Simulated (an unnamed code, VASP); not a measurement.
**Cross-check of LaSbTe between VASP and the unnamed code**

Wanted: the spread between two codes on one cell, functional and k mesh.

Calculated with the unnamed code; plane waves, with VASP 6.6.1 beside it; single point at PBEsol.

**1. The structure**

Symmetry: P4/nmm, No. 129, tetragonal system. The conventional cell has a = 4.410 Å, b = 4.410 Å, c = 9.740 Å, α = 90.00°, β = 90.00°, γ = 90.00°. Nearest to La lie 5 Te at 3.25 to 3.41 Å and 4 Sb at 3.49 Å. Nearest to Te lie 5 La at 3.25 to 3.41 Å. Nearest to Sb lie 4 Sb at 3.12 Å and 4 La at 3.49 Å. Farther neighbours and most contacts between anions are not listed.

As a file:

```cif
data_structure
_symmetry_space_group_name_H-M 'P 1'
_symmetry_Int_Tables_number 1
_cell_length_a 4.4099
_cell_length_b 4.4099
_cell_length_c 9.7400
_cell_angle_alpha 90.000
_cell_angle_beta 90.000
_cell_angle_gamma 90.000
_cell_volume 189.41
loop_
_atom_site_label
_atom_site_type_symbol
_atom_site_fract_x
_atom_site_fract_y
_atom_site_fract_z
_atom_site_occupancy
La1 La 0.50000 0.00000 0.27768 1
La2 La 0.00000 0.50000 0.72232 1
Te3 Te 0.50000 0.00000 0.62747 1
Te4 Te 0.00000 0.50000 0.37253 1
Sb5 Sb 0.50000 0.50000 0.00000 1
Sb6 Sb 0.00000 0.00000 0.00000 1
```

**2. VASP: single point, PBEsol**

With cell and atoms fixed, the geometry can't cause a difference; cores, projectors, grids and the points listed under the comparison can.

Lines of VASP's logs that name or quote its potential files are left out.

Contents of INCAR:

```
SYSTEM = LaSbTe
PREC = Accurate
ENCUT = 400
EDIFF = 1E-05
NELM = 100
ISMEAR = 0
SIGMA = 0.05
LREAL = .FALSE.
ALGO = Normal
GGA = PS
NBANDS = 28
LASPH = .TRUE.
LORBIT = 11
LWAVE = .FALSE.
LCHARG = .FALSE.
KPAR = 8
```

Contents of POSCAR:

```
LaSbTe
1.0
    4.4098685200      0.0000000000      0.0000000000
    0.0000000000      4.4098685200      0.0000000000
    0.0000000000      0.0000000000      9.7399771800
La Te Sb
2 2 2
Direct
    0.5000000000      0.0000000000      0.2776791800
    0.0000000000      0.5000000000      0.7223208200
    0.5000000000      0.0000000000      0.6274666200
    0.0000000000      0.5000000000      0.3725333800
    0.5000000000      0.5000000000      0.0000000000
    0.0000000000      0.0000000000      0.0000000000
```

Contents of KPOINTS:

```
Automatic mesh
0
Gamma
6 6 2
0 0 0
```

The projector-augmented-wave data sets are La, Te and Sb (PBE family, release 64).

Started as:

```bash
$ mpirun -np 8 vasp_std
```

Numbers of over 12 decimals in the logs are rounded to 6 here.

Log:

```text
[banner, memory and clock lines left out]
running    8 mpi-ranks, on    1 nodes
 distrk:  each k-point on    1 cores,    8 groups
 distr:  one band on    1 cores,    1 groups

 POSCAR found type information on POSCAR LaTeSb
 POSCAR found :  3 types and       6 ions
|                                                                             |
|           W    W    AA    RRRRR   N    N  II  N    N   GGGG   !!!           |
|           W    W   A  A   R    R  NN   N  II  NN   N  G    G  !!!           |
|           W    W  A    A  R    R  N N  N  II  N N  N  G       !!!           |
|           W WW W  AAAAAA  RRRRR   N  N N  II  N  N N  G  GGG   !            |
|           WW  WW  A    A  R   R   N   NN  II  N   NN  G    G                |
|           W    W  A    A  R    R  N    N  II  N    N   GGGG   !!!           |
|                                                                             |
|     For optimal performance we recommend to set                             |
|       NCORE = 2 up to number-of-cores-per-socket                            |
|     NCORE specifies how many cores store one orbital (NPAR=cpu/NCORE).      |
|     This setting can greatly improve the performance of VASP for DFT.       |
|     The default, NCORE=1 might be grossly inefficient on modern             |
|     multi-core architectures or massively parallel machines. Do your        |
|     Unfortunately you need to use the default for GW and RPA                |
|     calculations (for HF NCORE is supported but not extensively tested      |
|     yet).                                                                   |
|                                                                             |

|                                                                             |
|               ----> ADVICE to this user running VASP <----                  |
|                                                                             |
|     You enforced a specific xc type in the INCAR file but a different       |
|     [... a line on the potential file left out ...]
|     I HOPE YOU KNOW WHAT YOU ARE DOING!                                     |
|                                                                             |

 LDA part: xc-table for (Slater+PW92), standard interpolation
 POSCAR, INCAR and KPOINTS ok, starting setup
 FFT: planning ... GRIDC
 FFT: planning ... GRID_SOFT
 FFT: planning ... GRID
 WAVECAR not read
 entering main loop
       N       E                     dE             d eps       ncg     rms          rms(c)
DAV:   1     0.398877805345E+03    0.39888E+03   -0.13168E+04  1120   0.143E+03
DAV:   2     0.495639952754E+02   -0.34931E+03   -0.34213E+03  1568   0.310E+02
DAV:   3    -0.274507321796E+02   -0.77015E+02   -0.75279E+02  1768   0.158E+02
DAV:   4    -0.341954536405E+02   -0.67447E+01   -0.66980E+01  2068   0.525E+01
DAV:   5    -0.347492861576E+02   -0.55383E+00   -0.55319E+00  1888   0.125E+01    0.611E+00
DAV:   6    -0.346178317131E+02    0.13145E+00   -0.16586E+00  2096   0.780E+00    0.343E+00
DAV:   7    -0.345869658027E+02    0.30866E-01   -0.48920E-01  1824   0.359E+00    0.852E-01
DAV:   8    -0.345825753320E+02    0.43905E-02   -0.68608E-02  1992   0.189E+00    0.599E-01
DAV:   9    -0.345813221211E+02    0.12532E-02   -0.15683E-02  1920   0.626E-01    0.226E-01
DAV:  10    -0.345816907081E+02   -0.36859E-03   -0.30235E-03  2016   0.313E-01    0.863E-02
DAV:  11    -0.345818085667E+02   -0.11786E-03   -0.46519E-04  2208   0.130E-01    0.492E-02
DAV:  12    -0.345818840324E+02   -0.75466E-04   -0.20509E-04  2008   0.719E-02    0.210E-02
DAV:  13    -0.345818998627E+02   -0.15830E-04   -0.76852E-05  2032   0.415E-02    0.156E-02
DAV:  14    -0.345819020892E+02   -0.22266E-05   -0.72994E-06  1064   0.174E-02
   1 F= -.34581902E+02 E0= -.34580773E+02  d E =-.225816E-02
```

Parts of OUTCAR (step 2):

```text
ion  position               nearest neighbor table
   1  0.500  0.000  0.278-   4 3.25   4 3.25   4 3.25   4 3.25   3 3.41   5 3.49   6 3.49   6 3.49
                             5 3.49
   2  0.000  0.500  0.722-   3 3.25   3 3.25   3 3.25   3 3.25   4 3.41   6 3.49   6 3.49   5 3.49
                             5 3.49
   3  0.500  0.000  0.627-   2 3.25   2 3.25   2 3.25   2 3.25   1 3.41
   4  0.000  0.500  0.373-   1 3.25   1 3.25   1 3.25   1 3.25   2 3.41
   5  0.500  0.500  0.000-   6 3.12   6 3.12   6 3.12   6 3.12   2 3.49   2 3.49   1 3.49   1 3.49

  LATTYP: Found a simple tetragonal cell.
 ALAT       =     4.4098685200
 C/A-ratio  =     2.2086774551

 Subroutine GETGRP returns: Found 16 space group operations
 (whereof  8 operations were pure point group operations)

The static configuration has the point symmetry D_2d.
 The point group associated with its full space group is D_4h.

 Found     20 irreducible k-points:

   k-points           NKPTS =     20   k-points in BZ     NKDIM =     20   number of bands    NBANDS=     28

   dimension x,y,z NGX =    30 NGY =   30 NGZ =   64
   dimension x,y,z NGXF=    60 NGYF=   60 NGZF=  128

   ENCUT  =  400.0 eV  29.40 Ry    5.42 a.u.   7.19  7.19 15.88*2*pi/ulx,y,z

   NELECT =      44.0000    total number of electrons

 k-points in reciprocal lattice and weights: Automatic mesh
   0.00000000  0.00000000  0.00000000       0.014
   0.16666667  0.00000000  0.00000000       0.056
   0.33333333  0.00000000  0.00000000       0.056
   0.50000000  0.00000000  0.00000000       0.028
   0.16666667  0.16666667  0.00000000       0.056
   0.33333333  0.16666667  0.00000000       0.111
   0.50000000  0.16666667  0.00000000       0.056
   0.33333333  0.33333333  0.00000000       0.056
   0.50000000  0.33333333  0.00000000       0.056
[...]
0.50000000  0.33333333  0.50000000       0.056
   0.50000000  0.50000000  0.50000000       0.014

 average (electrostatic) potential at core
       1 -96.8322       2 -96.8322       3 -86.2572       4 -86.2572       5 -84.9809
       6 -84.9809

 E-fermi :   7.0660

 k-point     1 :       0.0000    0.0000    0.0000
  band No.  band energies     occupation
    ...
     18       5.4116      2.00000
     19       6.3712      2.00000
     20       6.5643      2.00000
     21       6.5643      2.00000
     22       7.0684      0.94539
     23       7.3358      0.00000
     24       8.7885      0.00000
     25       8.9403      0.00000
     26       9.1741      0.00000
     27       9.1917      0.00000
    ...

 k-point     2 :       0.1667    0.0000    0.0000
  band No.  band energies     occupation
    ...
     17       5.2157      2.00000
     18       5.2741      2.00000
     19       5.5806      2.00000
     20       6.1189      2.00000
     21       6.6646      2.00000
     22       7.0924      0.45472
     23       7.9577      0.00000
     24       8.6656      0.00000
     25       8.9133      0.00000
     26       8.9167      0.00000
    ...

 k-point     3 :       0.3333    0.0000    0.0000
  band No.  band energies     occupation
    ...
     18       5.3084      2.00000
     19       5.4294      2.00000
     20       5.8850      2.00000
     21       6.4285      2.00000
     22       6.7313      2.00000
     23       7.8220      0.00000
     24       8.2728      0.00000
     25       8.8599      0.00000
     26       8.9159      0.00000
     27       9.1857      0.00000
    ...

  Total       -2.9415491     -2.9415491     -3.7686316      0.0000000      0.0000000     -0.0000000
  in kB      -24.8815522    -24.8815522    -31.8775577      0.0000000      0.0000000     -0.0000000
  external PRESSURE =     -27.2135540 kB  Pullay stress =       0.0000000 kB

  energy-cutoff  :      400.00
  volume of cell :      189.41
      direct lattice vectors                 reciprocal lattice vectors
     4.409868520  0.000000000  0.000000000     0.226764130  0.000000000  0.000000000
     0.000000000  4.409868520  0.000000000     0.000000000  0.226764130  0.000000000
     0.000000000  0.000000000  9.739977180     0.000000000  0.000000000  0.102669645

 POSITION                                       TOTAL-FORCE (eV/Angst)
 -----------------------------------------------------------------------------------
      2.20493      0.00000      2.70459         0.000000     -0.000000     -0.095653
      0.00000      2.20493      7.03539        -0.000000     -0.000000      0.095653
      2.20493      0.00000      6.11151        -0.000000      0.000000      0.009911
      0.00000      2.20493      3.62847         0.000000     -0.000000     -0.009911
      2.20493      2.20493      0.00000         0.000000      0.000000      0.000000
      0.00000      0.00000      0.00000         0.000000     -0.000000      0.000000
 -----------------------------------------------------------------------------------
    total drift:                                0.000000      0.000000     -0.000000

  FREE ENERGIE OF THE ION-ELECTRON SYSTEM (eV)
  ---------------------------------------------------
  free  energy   TOTEN  =       -34.5819020892 eV

  energy  without entropy=      -34.5796439288  energy(sigma->0) =      -34.58077301

 total charge
# of ion       s       p       d       f       tot
--------------------------------------------------
    1        2.024   5.630   0.664   0.145   8.463
    2        2.024   5.630   0.664   0.145   8.463
    3        1.351   2.087   0.016   0.000   3.454
    4        1.351   2.087   0.016   0.000   3.454
    5        1.181   1.199   0.027   0.000   2.407
    6        1.181   1.199   0.027   0.000   2.407
--------------------------------------------------
tot          9.111  17.832   1.414   0.290  28.647

[... 3 further parts left out ...]
```

The k-mesh is coarse for a metal.

The run ends at a pressure of -2.72 GPa, with forces up to 0.096 eV/Å.

**3. The unnamed code: single point, PBEsol**

The unnamed code runs on its default PAW (the set named soft_2) files.

The same cell, functional, mesh and smearing now go to the unnamed code, which takes its cutoff from its data sets.

Contents of input.yaml:

```yaml
crystal:
  lattice:
    - [4.40986852, 0.0, 0.0]
    - [0.0, 4.40986852, 0.0]
    - [0.0, 0.0, 9.73997718]
  atoms:
    - { symbol: La, position: [0.5, 0.0, 0.27767918] }
    - { symbol: La, position: [0.0, 0.5, 0.72232082] }
    - { symbol: Te, position: [0.5, 0.0, 0.62746662] }
    - { symbol: Te, position: [0.0, 0.5, 0.37253338] }
    - { symbol: Sb, position: [0.5, 0.5, 0.0] }
    - { symbol: Sb, position: [0.0, 0.0, 0.0] }
hamiltonian:
  xc: pbesol
  pseudopotentials: { kind: paw }
kpoints:
  mp_grid: { grid: [6, 6, 2] }
scf:
  occupations: { method: gaussian, width: 0.05 }
  n_extra_bands: 5
output:
  forces: true
  stress: true
  eigenvalues: true
```

Started as:

```bash
$ dft run input.yaml --threads 4 --pin off --max-ram 9216MiB --backend cpu --events-out ev --progress --plain --runs-dir out
```

Log:

```text
scf.n_extra_bands = 5 over 42 filled bands (N_el = 84.0): the run solves 47 bands
Engine: dft, x86_64-unknown-linux-gnu
Pseudopotentials: kind: paw
Pseudopotential: La, paw, valence charge 11, recommended cutoff 420 eV (normal), La.paw
Pseudopotential: Te, paw, valence charge 16, recommended cutoff 420 eV (normal), Te.paw
Pseudopotential: Sb, paw, valence charge 15, recommended cutoff 420 eV (normal), Sb.paw
Functional definition: PBEsol
  exchange = pbesol_x
  correlation = pbesol_c
Crystal: 6 atoms, lattice volume = 189.413 Å³
Basis set: ecut = 420 eV, 3729 PW (Γ), exchange–correlation on 60×60×144 points (8 copies of the dense FFT grid, shifted against one another)
Bands: 47, of which v1, the nominal top of the filled ones, is band 42 counted from 1 (41 counted from 0)
Symmetry: 16 space group operations
Space group: P4/nmm (ITA 129), of the structure as read, at distance tolerance 5.7e-5 Å
k-points: 20 of 72
Non-local potential: La, projectors of the file, l = 0: 3, l = 1: 2, l = 2: 2, l = 3: 3
Non-local potential: Te, projectors of the file, l = 0: 2, l = 1: 2, l = 2: 2, l = 3: 2
Non-local potential: Sb, projectors of the file, l = 0: 2, l = 1: 2, l = 2: 2, l = 3: 2
PAW form: soft (Blöchl's): semilocal exchange-correlation on the pseudo side does not see the compensation charge
PAW frozen core: La, regenerated for the run's functional, and the local potential with it (the file was generated under x = pbe(κ = 0.804, μ = 0.219515), c = pbe(β = 0.066725))
PAW frozen core: Te, regenerated for the run's functional, and the local potential with it (the file was generated under x = pbe(κ = 0.804, μ = 0.219515), c = pbe(β = 0.066725))
PAW frozen core: Sb, regenerated for the run's functional, and the local potential with it (the file was generated under x = pbe(κ = 0.804, μ = 0.219515), c = pbe(β = 0.066725))
PAW one-centre angular grid: La, 590 points (default); XC on 64 Gauss nodes
PAW one-centre angular grid: Te, 590 points (default); XC on 64 Gauss nodes
PAW one-centre angular grid: Sb, 590 points (default); XC on 64 Gauss nodes
Initial density: superposition of atomic densities (neutral atoms: chi_scale 0, normalization atom), corrected by the library's trained network
Initial wavefunctions: pseudopotential atomic-orbital guess
Functional: x = pbesol(κ = 0.804, μ = 0.123457), c = pbesol(β = 0.046)
SCF iter   1: F=—  HF=-38949.476026 eV  |F-HF|=—  |Δ(HF+E_count)|=         —  Δρ=4.06e-3  dr2=7.65e-2  ethr=1.77e-3  ⟨swp⟩=8.8  Hψ=3923  notcnv=0
preconditioner: auto → Kerker (q_TF=auto, 2.383 Å⁻¹)  [metal: Δε(μ)=0.022 eV  Ē_g=9.502 eV  σ=0.050 eV  W_gap=0.25  n_scr=38 (ndim 8)  ℏωp=17.1 eV  f_vac=0.000  D(μ)=2.62/eV (n_scr^D=16)]
SCF iter   2: F=—  HF=-38949.467718 eV  |F-HF|=—  |Δ(HF+E_count)|=   8.31e-3  Δρ=2.44e-3  dr2=3.32e-2  ethr=9.11e-5  ⟨swp⟩=3.1  Hψ=1616  notcnv=0  defer=13
SCF iter   3: F=—  HF=-38949.466293 eV  |F-HF|=—  |Δ(HF+E_count)|=   1.42e-3  Δρ=7.16e-4  dr2=3.43e-3  ethr=3.95e-5  ⟨swp⟩=2.9  Hψ=1700  notcnv=0  defer=13
SCF iter   4: F=—  HF=-38949.465601 eV  |F-HF|=—  |Δ(HF+E_count)|=   6.92e-4  Δρ=3.21e-4  dr2=1.34e-3  ethr=4.08e-6  ⟨swp⟩=2.6  Hψ=1783  notcnv=0  defer=13
SCF iter   5: F=—  HF=-38949.465402 eV  |F-HF|=—  |Δ(HF+E_count)|=   1.99e-4  Δρ=1.38e-4  dr2=1.42e-4  ethr=1.60e-6  ⟨swp⟩=2.0  Hψ=1049  notcnv=0  defer=13
SCF iter   6: F=—  HF=-38949.465389 eV  |F-HF|=—  |Δ(HF+E_count)|=   1.22e-5  Δρ=3.58e-5  dr2=4.57e-6  ethr=1.70e-7  ⟨swp⟩=2.1  Hψ=1317  notcnv=0  defer=13
SCF iter   7: F=—  HF=-38949.465376 eV  |F-HF|=—  |Δ(HF+E_count)|=   1.39e-5  Δρ=1.52e-5  dr2=6.75e-7  ethr=5.44e-9  ⟨swp⟩=2.2  Hψ=1519  notcnv=0  defer=13
SCF iter   8: F=-38949.465375 eV  HF=-38949.465375 eV  |F-HF|=3.84e-8  |Δ(HF+E_count)|=   1.28e-7  Δρ=4.90e-6  dr2=9.56e-8  ethr=1.19e-10  ⟨swp⟩=15.4  Hψ=4921  notcnv=0
SCF 1 converged in 8 iterations: F = -38949.465375 eV  dr2 = 9.56e-8
  greatest PAW one-centre occupation: 0.998 electrons in one spin orbital (limit 2), on the Te atom at site 3 (counted from 0), in its partial waves of l = 2
SCF converged after 8 iterations
Free energy (F): -38949.465375 eV
Harris-Foulkes:  -38949.465375 eV  (|F-HF|=3.84e-8)
Internal energy: -38949.463167 eV  (E = F + TS)
E sigma→0 (E₀):  -38949.464271 eV
Entropy (-TS):   -0.002208 eV (-0.368 meV/atom)
Fermi energy:    10.189976 eV
--- Per-component energies (eV) ---
  E_band       = -871.165207
  E_kinetic    = 1158.977712
  E_local      = -6328.180101  (includes V_loc(G=0)·N_el)
  E_nonlocal   = 309.489881
  E_hartree    = 3284.856379
  E_xc         = -798.862623
  E_vxc        = -696.836846  (∫ρ·V_xc dr)
  E_paw        = -28829.664555  (= ΣΔE_a)
  E_vpaw       = -1884.323693  (= ΣTr[D̂ρ^β])
  E_aug_tail   = -0.000374  (compensation charges beyond the density's cutoff)
  E_ewald      = -7747.831849
  E_core_change = 1.752363  (= ΣΔE_core)
  E_smearing   = -0.002208  (= −TS)
  E_closure    = -0.000000  (closes the sum)
  Σ components = -38949.465375   (vs F -38949.465375, Δ=0.00e0)
--- Forces (eV/Å), atoms counted from 1 ---
  atom   1  La     0.00000000     0.00000000    -0.08643720
  atom   2  La     0.00000000     0.00000000     0.08643720
  atom   3  Te     0.00000000     0.00000000     0.01435732
  atom   4  Te     0.00000000     0.00000000    -0.01435732
  atom   5  Sb     0.00000000     0.00000000    -0.00000000
  atom   6  Sb     0.00000000     0.00000000     0.00000000
  max |Σ_I F_I| component: 0.00e0 eV/Å
--- Stress (GPa, compression-positive) ---
       -2.495327       0.000000       0.000000
        0.000000      -2.495327       0.000000
        0.000000       0.000000      -3.164118
  P = ⅓ Tr σ = -2.7183 GPa (-27.183 kbar)
--- Band table (eV; the first three rows and the last of 20) ---
  k-point 0: bands = [... 38 lower, 9.5059, 9.6841, 9.6841, 10.1952, 10.4716, 11.9026, 11.9856, 12.1969, ... 1 higher]
  k-point 1: bands = [... 38 lower, 8.9838, 9.3872, 9.7030, 9.7030, 10.8567, 11.6843, 12.0973, 12.2284, ... 1 higher]
  k-point 2: bands = [... 38 lower, 8.7101, 9.2436, 9.7909, 10.2165, 11.0824, 11.7631, 12.0040, 12.0094, ... 1 higher]
  k-point 19: bands = [... 38 lower, 8.7634, 8.7634, 8.8659, 8.8659, 12.1152, 12.1152, 12.1770, 12.1770, ... 1 higher]
```

Run time: 2.1 s. Hardware: 4 threads of Intel Xeon 6975P-C (Granite Rapids), shared host; peak memory 0.71 GiB.

In the SCF lines HF is the Harris–Foulkes energy and dr2 the Hartree energy of the density residual, in eV; the loop may stop once dr2 is under the threshold and the program's other checks hold. Hψ counts applications of the Hamiltonian.

The run ends at a pressure of -2.72 GPa, with forces up to 0.086 eV/Å.

**4. Side by side**

Known differences besides the potentials themselves: the data sets hold 84 valence electrons in the unnamed code (default PAW (the set named soft_2) files) and 44 in VASP; the cutoff is 420 eV in the unnamed code and 400 eV in VASP; the unnamed code makes its cores anew for this functional, VASP keeps those of its PBE data sets. Total energies have different zeros and are not compared.

The two programs side by side:

| quantity | unnamed code | VASP | difference |
| --- | --- | --- | --- |
| pressure (GPa) | -2.72 | -2.72 | 0.00 |

Forces (eV/Å; atoms numbered as in POSCAR):

| atom | unnamed code x, y, z | VASP x, y, z |
| --- | --- | --- |
| La1 | 0.000, 0.000, -0.086 | 0.000, 0.000, -0.096 |
| La2 | 0.000, 0.000, 0.086 | 0.000, 0.000, 0.096 |
| Te3 | 0.000, 0.000, 0.014 | 0.000, 0.000, 0.010 |
| Te4 | 0.000, 0.000, -0.014 | 0.000, 0.000, -0.010 |
| Sb5 | 0.000, 0.000, 0.000 | 0.000, 0.000, 0.000 |
| Sb6 | 0.000, 0.000, 0.000 | 0.000, 0.000, 0.000 |

The forces differ by 3.4 meV/Å r.m.s., which is 10.6 % of the r.m.s. force of 0.03 eV/Å (both taken over all components). The unnamed code's pressure holds a Pulay correction of 0.02 GPa; VASP's holds none.

**5. What came out**

```
r.m.s. force difference (single point, PBEsol) : 3.4 meV/Å
```

What this shows: The r.m.s. force difference is 3.4 meV/Å (single point, PBEsol), within the 12 meV/Å picked in this series as the mark of a large difference. How closely two codes agree says nothing of how well the functional describes the real material.

[Lines on the potential files, build, host, timing and source positions are cut from VASP's logs without a mark.]

[Logs are printed without paths, hosts, clocks, repeated set-up lines and the standing remarks that a program may print on its own settings, such as how far it seeks lower states.]

[Hosts, paths, dates, database ids (printed as entryN), source tags and the programs' standing remarks are cut or masked in the printed files.]
